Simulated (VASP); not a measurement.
# Core-hole spectrum of CdCl2, part 2 of 2

What does the core hole do to the absorption edge in CdCl2? The cell has space group R-3m. The start is a cell from a database of measured crystal structures.

VASP 6.6.1, plane waves and PAW; the level of theory is named at each step.

So far: The starting structure; Supercell without a hole.

The database entry behind the starting cell has ideal inner coordinates that were not refined, so it need not match the best structure at ambient conditions.

**3. K edge, Wyckoff site Cl c, full hole**

This step: supercell core-hole method, LDA, full hole; plane waves and PAW (Cl, Cd, Cl) (VASP 6.6.1).

One core electron is taken from the first atom, which POSCAR lists as a species of its own, and NELECT stays that of the neutral valence shell, so the cell is charged against a background. NBANDS covers the range above the edge. The first density still holds the charge taken from the core, which is what the BRMIX lines of the log report.

INCAR

```
SYSTEM = CdCl2
PREC = Accurate
ENCUT = 400
EDIFF = 1E-06
NELM = 100
ISMEAR = 0
SIGMA = 0.05
LREAL = .FALSE.
ALGO = Normal
GGA = CA
NBANDS = 168
LWAVE = .FALSE.
LCHARG = .FALSE.
KPAR = 8
ICORELEVEL = 2
CLNT = 1
CLN = 1
CLL = 0
CLZ = 1
CH_LSPEC = .TRUE.
CH_NEDOS = 1500
CH_SIGMA = 1
NELECT = 78
```

POSCAR

```
CdCl2
1.0
    0.0000000000      2.2227985364     -5.8200000000
    5.7750000000      3.3341978046      0.0000000000
    5.7750000000     -3.3341978046      0.0000000000
Cl Cd Cl
1 3 5
Direct
    0.7500000000      0.7500000000      0.2500000000
    0.0000000000      0.0000000000      0.0000000000
    0.0000000000      0.3333333333      0.3333333333
    0.0000000000      0.6666666667      0.6666666667
    0.7500000000      0.0833333333      0.5833333333
    0.7500000000      0.4166666667      0.9166666667
    0.2500000000      0.2500000000      0.7500000000
    0.2500000000      0.5833333333      0.0833333333
    0.2500000000      0.9166666667      0.4166666667
```

KPOINTS

```
Automatic mesh
0
Gamma
4 4 4
0 0 0
```

Potentials, in the order of the species: Cl, Cd and Cl (PBE family, release 64).

Started as:

```bash
mpirun -np 8 vasp_std
```

Output:

```text
[banner, memory and clock lines left out]
running    8 mpi-ranks, on    1 nodes
 distrk:  each k-point on    1 cores,    8 groups
 distr:  one band on    1 cores,    1 groups

 POSCAR found type information on POSCAR ClCdCl
 POSCAR found :  3 types and       9 ions
 [... a notice as in an earlier step ...]

 [... a notice as in an earlier step ...]

 LDA part: xc-table for (Slater(with rela. corr.)+CA(PZ))
 , standard interpolation
 POSCAR, INCAR and KPOINTS ok, starting setup
 FFT: planning ... GRIDC
 FFT: planning ... GRID_SOFT
 FFT: planning ... GRID
 WAVECAR not read
 entering main loop
       N       E                     dE             d eps       ncg     rms          rms(c)
DAV:   1     0.594053407948E+03    0.59405E+03   -0.23998E+04  8176   0.343E+02
DAV:   2    -0.768686943874E+01   -0.60174E+03   -0.52005E+03  9304   0.130E+02
DAV:   3    -0.510044525627E+02   -0.43318E+02   -0.42457E+02  9520   0.389E+01
DAV:   4    -0.513844283549E+02   -0.37998E+00   -0.37974E+00  9216   0.368E+00
DAV:   5    -0.513868787808E+02   -0.24504E-02   -0.24503E-02  9328   0.261E-01BRMIX: very serious problems
 the old and the new charge density differ
 old charge density:    79.00000 new   78.00000
BRMIX: very serious problems
 the old and the new charge density differ
 old charge density:    79.00000 new   78.00000
BRMIX: very serious problems
 the old and the new charge density differ
 old charge density:    79.00000 new   78.00000
BRMIX: very serious problems
 the old and the new charge density differ
 old charge density:    79.00000 new   78.00000
BRMIX: very serious problems
 the old and the new charge density differ
 old charge density:    79.00000 new   78.00000
BRMIX: very serious problems
 the old and the new charge density differ
 old charge density:    79.00000 new   78.00000
BRMIX: very serious problems
 the old and the new charge density differ
 old charge density:    79.00000 new   78.00000
BRMIX: very serious problems
 the old and the new charge density differ
 old charge density:    79.00000 new   78.00000
    0.276E+02
DAV:   6    -0.440752972633E+02    0.73116E+01   -0.31901E+00  9744   0.666E+00    0.613E+01
DAV:   7    -0.432426868192E+02    0.83261E+00   -0.11749E+00  9024   0.225E+00    0.186E+01
DAV:   8    -0.432320219210E+02    0.10665E-01   -0.34092E-01  9384   0.122E+00    0.771E+00
DAV:   9    -0.432235573341E+02    0.84646E-02   -0.57832E-03  9320   0.227E-01    0.198E+00
DAV:  10    -0.432215139736E+02    0.20434E-02   -0.20317E-03  9616   0.161E-01    0.509E-01
DAV:  11    -0.432216718708E+02   -0.15790E-03   -0.11507E-03  9128   0.640E-02    0.300E-01
DAV:  12    -0.432216790163E+02   -0.71455E-05   -0.19601E-05  9560   0.125E-02    0.141E-01
DAV:  13    -0.432216825302E+02   -0.35139E-05   -0.40324E-06  9008   0.471E-03    0.619E-02
DAV:  14    -0.432216832261E+02   -0.69587E-06   -0.11141E-06  8880   0.207E-03
   1 F= -.43221683E+02 E0= -.43221683E+02  d E =-.374856E-23
 Starting Core_Hole_Spec
 Ending Core_Hole_Spec
```

Run time: 80 s. Hardware: 8 MPI ranks of Intel Xeon 6975P-C (Granite Rapids), shared host; peak memory 4 GiB; 9.3 min of CPU time.

OUTCAR, selected parts (step 3):

```text
NELECT = 78

 ion  position               nearest neighbor table
   1  0.750  0.750  0.250-   2 2.66   3 2.66   4 2.66
   2  0.000  0.000  0.000-   1 2.66   7 2.66   6 2.66   5 2.66   8 2.66   9 2.66
   3  0.000  0.333  0.333-   6 2.66   9 2.66   8 2.66   5 2.66   1 2.66   7 2.66
   4  0.000  0.667  0.667-   5 2.66   8 2.66   6 2.66   9 2.66   1 2.66   7 2.66
   5  0.750  0.083  0.583-   4 2.66   3 2.66   2 2.66
   6  0.750  0.417  0.917-   3 2.66   4 2.66   2 2.66
   7  0.250  0.250  0.750-   2 2.66   3 2.66   4 2.66
   8  0.250  0.583  0.083-   4 2.66   3 2.66   2 2.66
   9  0.250  0.917  0.417-   3 2.66   4 2.66   2 2.66

The static configuration has the point symmetry C_1h.

 Found     24 irreducible k-points:

   k-points           NKPTS =     24   k-points in BZ     NKDIM =     24   number of bands    NBANDS=    168

 the core state eigenenergies are
   1-  1s  -2958.4625  2s   -289.0517  2p   -234.5555
   2-  1s -26514.9754  2s  -3932.0547  2p  -3527.3181  3s   -728.8388  3p   -596.1282
       3d   -388.5846  4s   -100.8521  4p    -61.8909
   3-  1s -26514.9781  2s  -3932.0565  2p  -3527.3200  3s   -728.8405  3p   -596.1298
       3d   -388.5862  4s   -100.8535  4p    -61.8922
   4-  1s -26514.9781  2s  -3932.0565  2p  -3527.3200  3s   -728.8405  3p   -596.1298
       3d   -388.5862  4s   -100.8535  4p    -61.8922
   5-  1s  -2743.2234  2s   -244.8060  2p   -183.7253
   6-  1s  -2743.2234  2s   -244.8060  2p   -183.7253
   7-  1s  -2743.1307  2s   -244.7166  2p   -183.6355
   8-  1s  -2743.1344  2s   -244.7196  2p   -183.6386
   9-  1s  -2743.1344  2s   -244.7196  2p   -183.6386

 E-fermi :  -0.0114

 k-point     1 :       0.0000    0.0000    0.0000
  band No.  band energies     occupation
    ...
     35      -0.8817      2.00000
     36      -0.7193      2.00000
     37      -0.6752      2.00000
     38      -0.6557      2.00000
     39      -0.6004      2.00000
     40       2.3121      0.00000
     41       4.1781      0.00000
     42       4.2218      0.00000
     43       5.3441      0.00000
     44       7.0272      0.00000
    ...

 k-point     2 :       0.2500    0.0000    0.0000
  band No.  band energies     occupation
    ...
     35      -0.9316      2.00000
     36      -0.8759      2.00000
     37      -0.7753      2.00000
     38      -0.6292      2.00000
     39      -0.6067      2.00000
     40       2.8591      0.00000
     41       4.1942      0.00000
     42       4.2057      0.00000
     43       5.3495      0.00000
     44       7.0358      0.00000
    ...

  Total      -11.0731816    -11.0722862    -11.4744000      0.0000000      0.0275040      0.0000000
  in kB      -79.1565170    -79.1501158    -82.0246220      0.0000000      0.1966118      0.0000000
  external PRESSURE =     -80.1104183 kB  Pullay stress =       0.0000000 kB

 POSITION                                       TOTAL-FORCE (eV/Angst)
 -----------------------------------------------------------------------------------
      5.77500      3.33420     -4.36500         0.000000     -0.006271      1.260211
      0.00000      0.00000      0.00000         0.000000      1.117522     -0.840081
      3.85000      0.00000      0.00000        -0.970248     -0.559103     -0.885863
      7.70000      0.00000      0.00000         0.970248     -0.559103     -0.885863
      3.85000      0.00000     -4.36500        -0.011236      0.001829     -0.414284
      7.70000      0.00000     -4.36500         0.011236      0.001829     -0.414284
      5.77500     -1.11140     -1.45500         0.000000      0.332828      0.731224
      3.85000      2.22280     -1.45500         0.312760     -0.164766      0.724469
      7.70000      2.22280     -1.45500        -0.312760     -0.164766      0.724469
 -----------------------------------------------------------------------------------
    total drift:                               -0.000000     -0.000003      0.001658

  FREE ENERGIE OF THE ION-ELECTRON SYSTEM (eV)
  ---------------------------------------------------
  free  energy   TOTEN  =       -43.2216832261 eV

  energy  without entropy=      -43.2216832261  energy(sigma->0) =      -43.22168323

[... 6 parts as in an earlier step ...]

[... 4 further parts left out ...]
```

Numbers from this step:

- free energy (TOTEN): -43.22 eV
- Fermi energy: -0.0114 eV

Smoothed further by a Gaussian, to a width of roughly 2 to 2.4 eV in all; heights scale with one over the cell volume; the energy axis is the program's own, and the fall at its high end is where NBANDS ends. Table of imaginary dielectric function times 10^5 by photon energy; read off at these points:

```
photon energy (eV)       xx       yy       zz
            2747.0   1.4e-6   2.8e-6   4.2e-6
            2748.0   2.4e-5   4.3e-5   6.4e-5
            2749.0   2.0e-4   3.5e-4   5.2e-4
            2750.0   6.1e-4  0.00112  0.00163
            2751.0   9.1e-4  0.00155  0.00238
            2752.0  0.00438  0.00472  0.00744
            2753.0   0.0418   0.0420   0.0477
            2754.0    0.179    0.179    0.152
            2755.0    0.317    0.317    0.212
            2755.2    0.320    0.321    0.207
            2756.0    0.246    0.247    0.156
            2757.0    0.167    0.168    0.151
            2758.0    0.288    0.290    0.224
            2759.0    0.459    0.456    0.307
            2759.5    0.486    0.480    0.363
            2760.0    0.457    0.450    0.422
            2760.6    0.373    0.370    0.464
            2761.0    0.307    0.308    0.454
            2762.0    0.176    0.180    0.319
            2763.0    0.126    0.129    0.194
            2764.0    0.126    0.128    0.168
            2765.0    0.142    0.142    0.180
            2766.0    0.153    0.150    0.167
            2767.0    0.173    0.167    0.152
            2768.0    0.229    0.227    0.161
            2769.0    0.308    0.308    0.202
            2770.0    0.368    0.371    0.286
            2770.7    0.381    0.390    0.350
            2771.0    0.379    0.389    0.372
            2771.9    0.350    0.355    0.400
            2772.0    0.346    0.350    0.399
            2773.0    0.305    0.299    0.358
            2774.0    0.277    0.271    0.289
            2775.0    0.260    0.256    0.267
            2776.0    0.248    0.249    0.278
            2777.0    0.242    0.241    0.267
            2778.0    0.259    0.256    0.260
            2779.0    0.291    0.295    0.259
            2780.0    0.303    0.312    0.268
            2781.0    0.314    0.319    0.286
            2782.0    0.331    0.325    0.283
            2782.2    0.332    0.324    0.280
            2783.0    0.324    0.321    0.275
            2784.0    0.304    0.307    0.303
            2785.0    0.273    0.272    0.329
            2786.0    0.249    0.248    0.307
            2787.0    0.234    0.229    0.265
            2788.0    0.185    0.177    0.196
            2789.0   0.0978   0.0925   0.0957
            2790.0   0.0287   0.0267   0.0255
            2791.0  0.00483  0.00444  0.00395
```

The smoothed xx curve reaches a tenth of its top at about 2753 eV.

**4. K edge, Wyckoff site Cl c, no hole**

This step: supercell core-hole method, LDA, no hole; plane waves and PAW (Cl, Cd, Cl) (VASP 6.6.1).

With CLZ = 0 the final states feel no hole, which shows what the hole does. NBANDS covers the range above the edge.

Changes to INCAR since step 3:

```diff
@@ -18,3 +18,3 @@
 CLL = 0
-CLZ = 1
+CLZ = 0
 CH_LSPEC = .TRUE.
@@ -22,2 +22 @@
 CH_SIGMA = 1
-NELECT = 78
```

POSCAR is that of step 3.

KPOINTS is that of step 3.

Started as:

```bash
mpirun -np 8 vasp_std
```

Output:

```text
[... set-up lines as in an earlier step ...]
 entering main loop
       N       E                     dE             d eps       ncg     rms          rms(c)
DAV:   1     0.596532979805E+03    0.59653E+03   -0.23837E+04  8176   0.343E+02
DAV:   2     0.123540175502E+02   -0.58418E+03   -0.50528E+03  9336   0.129E+02
DAV:   3    -0.292957625997E+02   -0.41650E+02   -0.40817E+02  9488   0.382E+01
DAV:   4    -0.296425196568E+02   -0.34676E+00   -0.34654E+00  9224   0.352E+00
DAV:   5    -0.296445183608E+02   -0.19987E-02   -0.19986E-02  9336   0.239E-01    0.133E+01
DAV:   6    -0.280046776922E+02    0.16398E+01   -0.18715E-01 10960   0.526E+00    0.105E+01
DAV:   7    -0.278781055875E+02    0.12657E+00   -0.21234E-01  9360   0.108E+00    0.571E+00
DAV:   8    -0.278555971733E+02    0.22508E-01   -0.79219E-02  9472   0.765E-01    0.117E+00
DAV:   9    -0.278544170951E+02    0.11801E-02   -0.39481E-03  9920   0.251E-01    0.368E-01
DAV:  10    -0.278543987922E+02    0.18303E-04   -0.51251E-04  8872   0.563E-02    0.146E-01
DAV:  11    -0.278543708540E+02    0.27938E-04   -0.23836E-05  9096   0.122E-02    0.539E-02
DAV:  12    -0.278543723179E+02   -0.14639E-05   -0.47172E-06  8944   0.436E-03    0.846E-03
DAV:  13    -0.278543724202E+02   -0.10227E-06   -0.37348E-07  6992   0.165E-03
   1 F= -.27854372E+02 E0= -.27854372E+02  d E =-.605940E-18
 Starting Core_Hole_Spec
 Ending Core_Hole_Spec
```

Elapsed: 69 s, on 8 MPI ranks; peak memory 4 GiB.

OUTCAR, selected parts (step 4):

```text
The static configuration has the point symmetry C_1h.

 Found     24 irreducible k-points:

   NELECT =      78.0000    total number of electrons

 the core state eigenenergies are
   1-  1s  -2743.0991  2s   -244.7664  2p   -183.6768
   2-  1s -26514.8358  2s  -3931.9296  2p  -3527.1906  3s   -728.7446  3p   -596.0338
       3d   -388.4873  4s   -100.8164  4p    -61.8647
   3-  1s -26514.8358  2s  -3931.9296  2p  -3527.1906  3s   -728.7446  3p   -596.0338
       3d   -388.4873  4s   -100.8164  4p    -61.8647
   4-  1s -26514.8358  2s  -3931.9296  2p  -3527.1906  3s   -728.7446  3p   -596.0338
       3d   -388.4873  4s   -100.8164  4p    -61.8647
   5-  1s  -2743.0991  2s   -244.7664  2p   -183.6768
   6-  1s  -2743.0991  2s   -244.7664  2p   -183.6768
   7-  1s  -2743.0991  2s   -244.7664  2p   -183.6768
   8-  1s  -2743.0991  2s   -244.7664  2p   -183.6768
   9-  1s  -2743.0991  2s   -244.7664  2p   -183.6768

 E-fermi :  -0.2083

 k-point     1 :       0.0000    0.0000    0.0000
  band No.  band energies     occupation
    ...
     35      -0.8516      2.00000
     36      -0.8516      2.00000
     37      -0.7359      2.00000
     38      -0.7359      2.00000
     39      -0.7112      2.00000
     40       2.5862      0.00000
     41       4.4836      0.00000
     42       4.4836      0.00000
     43       5.3343      0.00000
     44       7.3375      0.00000
    ...

 k-point     2 :       0.2500    0.0000    0.0000
  band No.  band energies     occupation
    ...
     35      -1.0539      2.00000
     36      -0.8700      2.00000
     37      -0.8700      2.00000
     38      -0.6603      2.00000
     39      -0.6603      2.00000
     40       3.1899      0.00000
     41       4.4842      0.00000
     42       4.4842      0.00000
     43       5.3753      0.00000
     44       7.3392      0.00000
    ...

  Total       -4.9710228     -4.9720498     -4.5517275      0.0000000      0.0002106      0.0000000
  in kB      -35.5353017    -35.5426434    -32.5379740      0.0000000      0.0015058      0.0000000
  external PRESSURE =     -34.5386397 kB  Pullay stress =       0.0000000 kB

 POSITION                                       TOTAL-FORCE (eV/Angst)
 -----------------------------------------------------------------------------------
      5.77500      3.33420     -4.36500         0.000000     -0.000004     -0.400466
      0.00000      0.00000      0.00000         0.000000      0.000000     -0.000000
      3.85000      0.00000      0.00000         0.000000     -0.000001      0.000000
      7.70000      0.00000      0.00000        -0.000000     -0.000001      0.000000
      3.85000      0.00000     -4.36500        -0.000000     -0.000004     -0.400467
      7.70000      0.00000     -4.36500         0.000000     -0.000004     -0.400467
      5.77500     -1.11140     -1.45500         0.000000      0.000004      0.400466
      3.85000      2.22280     -1.45500         0.000000      0.000004      0.400466
      7.70000      2.22280     -1.45500        -0.000000      0.000004      0.400466
 -----------------------------------------------------------------------------------
    total drift:                                0.000000     -0.000001      0.000000

  FREE ENERGIE OF THE ION-ELECTRON SYSTEM (eV)
  ---------------------------------------------------
  free  energy   TOTEN  =       -27.8543724202 eV

  energy  without entropy=      -27.8543724202  energy(sigma->0) =      -27.85437242

[... 8 parts as in an earlier step ...]

[... 4 further parts left out ...]
```

Numbers from this step:

```
free energy (TOTEN) : -27.85 eV
Fermi energy        : -0.2083 eV
pressure            : -3.454 GPa
```

The imaginary dielectric function times 10^5 has structure finer than the step of the table below, so its rows give means over 2 eV, whole bins alone (the curve runs from 2750 to 2794 eV). Peaks (eV: height): xx 2755.5: 0.389, 2760.2: 0.597, 2771.2: 0.358, 2783.6: 0.350; yy 2755.5: 0.389, 2760.2: 0.597, 2771.5: 0.360, 2783.6: 0.353; zz 2755.2: 0.271, 2761.3: 0.525, 2772.6: 0.378, 2785.6: 0.356.

Smoothed further by a Gaussian, to a width of roughly 2 to 2.4 eV in all; heights scale with one over the cell volume; the energy axis is the program's own, and the fall at its high end is where NBANDS ends. The imaginary dielectric function times 10^5 by photon energy; means over each step:

```csv
photon energy (eV),xx,yy,zz
2752,0.00603,0.00603,0.00798
2754,0.174,0.173,0.146
2756,0.320,0.320,0.229
2758,0.274,0.274,0.237
2760,0.551,0.551,0.404
2762,0.331,0.331,0.447
2764,0.163,0.163,0.238
2766,0.155,0.155,0.197
2768,0.190,0.191,0.160
2770,0.311,0.310,0.227
2772,0.346,0.348,0.354
2774,0.298,0.296,0.319
2776,0.267,0.269,0.296
2778,0.253,0.250,0.272
2780,0.285,0.287,0.259
2782,0.325,0.323,0.284
2784,0.343,0.344,0.300
2786,0.290,0.290,0.344
2788,0.186,0.182,0.221
2790,0.0345,0.0314,0.0374
2792,6.9e-4,5.6e-4,6.2e-4
```

The smoothed xx curve reaches a tenth of its top at about 2753 eV.

**5. Summary**

This step: supercell core-hole method, LDA; plane waves and PAW (VASP 6.6.1).

Derived from the runs above.

Core-hole runs:

| site | hole | cost (core minutes) |
| --- | --- | --- |
| Cl c | full hole | 10.67 |
| Cl c | no hole | 9.2 |

**6. Summary of results**

- K edge of Cl c, full hole: xx reaches a tenth of its top at 2753.1 eV on the program's axis; share within the next 5 eV of the next 20 eV: 21 %
- K edge of Cl c, no hole: xx reaches a tenth of its top at 2753.4 eV on the program's axis; share within the next 5 eV of the next 20 eV: 22 %

The Cl K edge, for light polarised along x, reaches a tenth of its top at 2753.1 eV on the program's axis. That mark passes over any weaker pre-edge, and only dipole transitions enter. In the charged run (full hole) weight just under or at the onset may be a state bound to the hole or the highest filled band counted as a final state; this wasn't checked, so onset and share of that run are in doubt. Share of the first 20 eV of absorption, for light polarised along x, that lies within 5 eV of each run's own onset: 22 % with no hole and 21 % with full hole. One site of the element was run (Wyckoff letter c). With 9 atoms and a 4×4×4 mesh the peak shapes still carry the imprint of the mesh, and the holes are close enough to feel one another. The fall at the high end is where NBANDS ends. The other core electrons stay frozen, so neither the program's energy axis nor the change of TOTEN is an excitation energy; spectra are aligned at the onset when set beside measurement. The given cell is kept, although it stands at -3.4 GPa at LDA and ENCUT = 400 eV, which holds the mismatch of the given cell with this functional, any error of the entry itself and any basis-set error. The atoms weren't relaxed and carry forces of up to 0.40 eV/Å at LDA in the cell without a hole, so the numbers belong to the given coordinates, and a relaxation would change them. Not tabulated here, as repeats of values shown or as unfit to read for their mesh, reference level or band range: gaps (K edge, supercell without a hole); pressures of a box with vacuum or a charge (K edge); core levels (K edge).

[Lines on the potential files, build, host, timing and source positions are cut from VASP's logs without a mark.]

[Logs are printed without paths, hosts, clocks, repeated set-up lines and the standing remarks that a program may print on its own settings, such as how far it seeks lower states.]

[Hosts, paths, dates, database ids (printed as entryN), source tags and the programs' standing remarks are cut or masked in the printed files.]
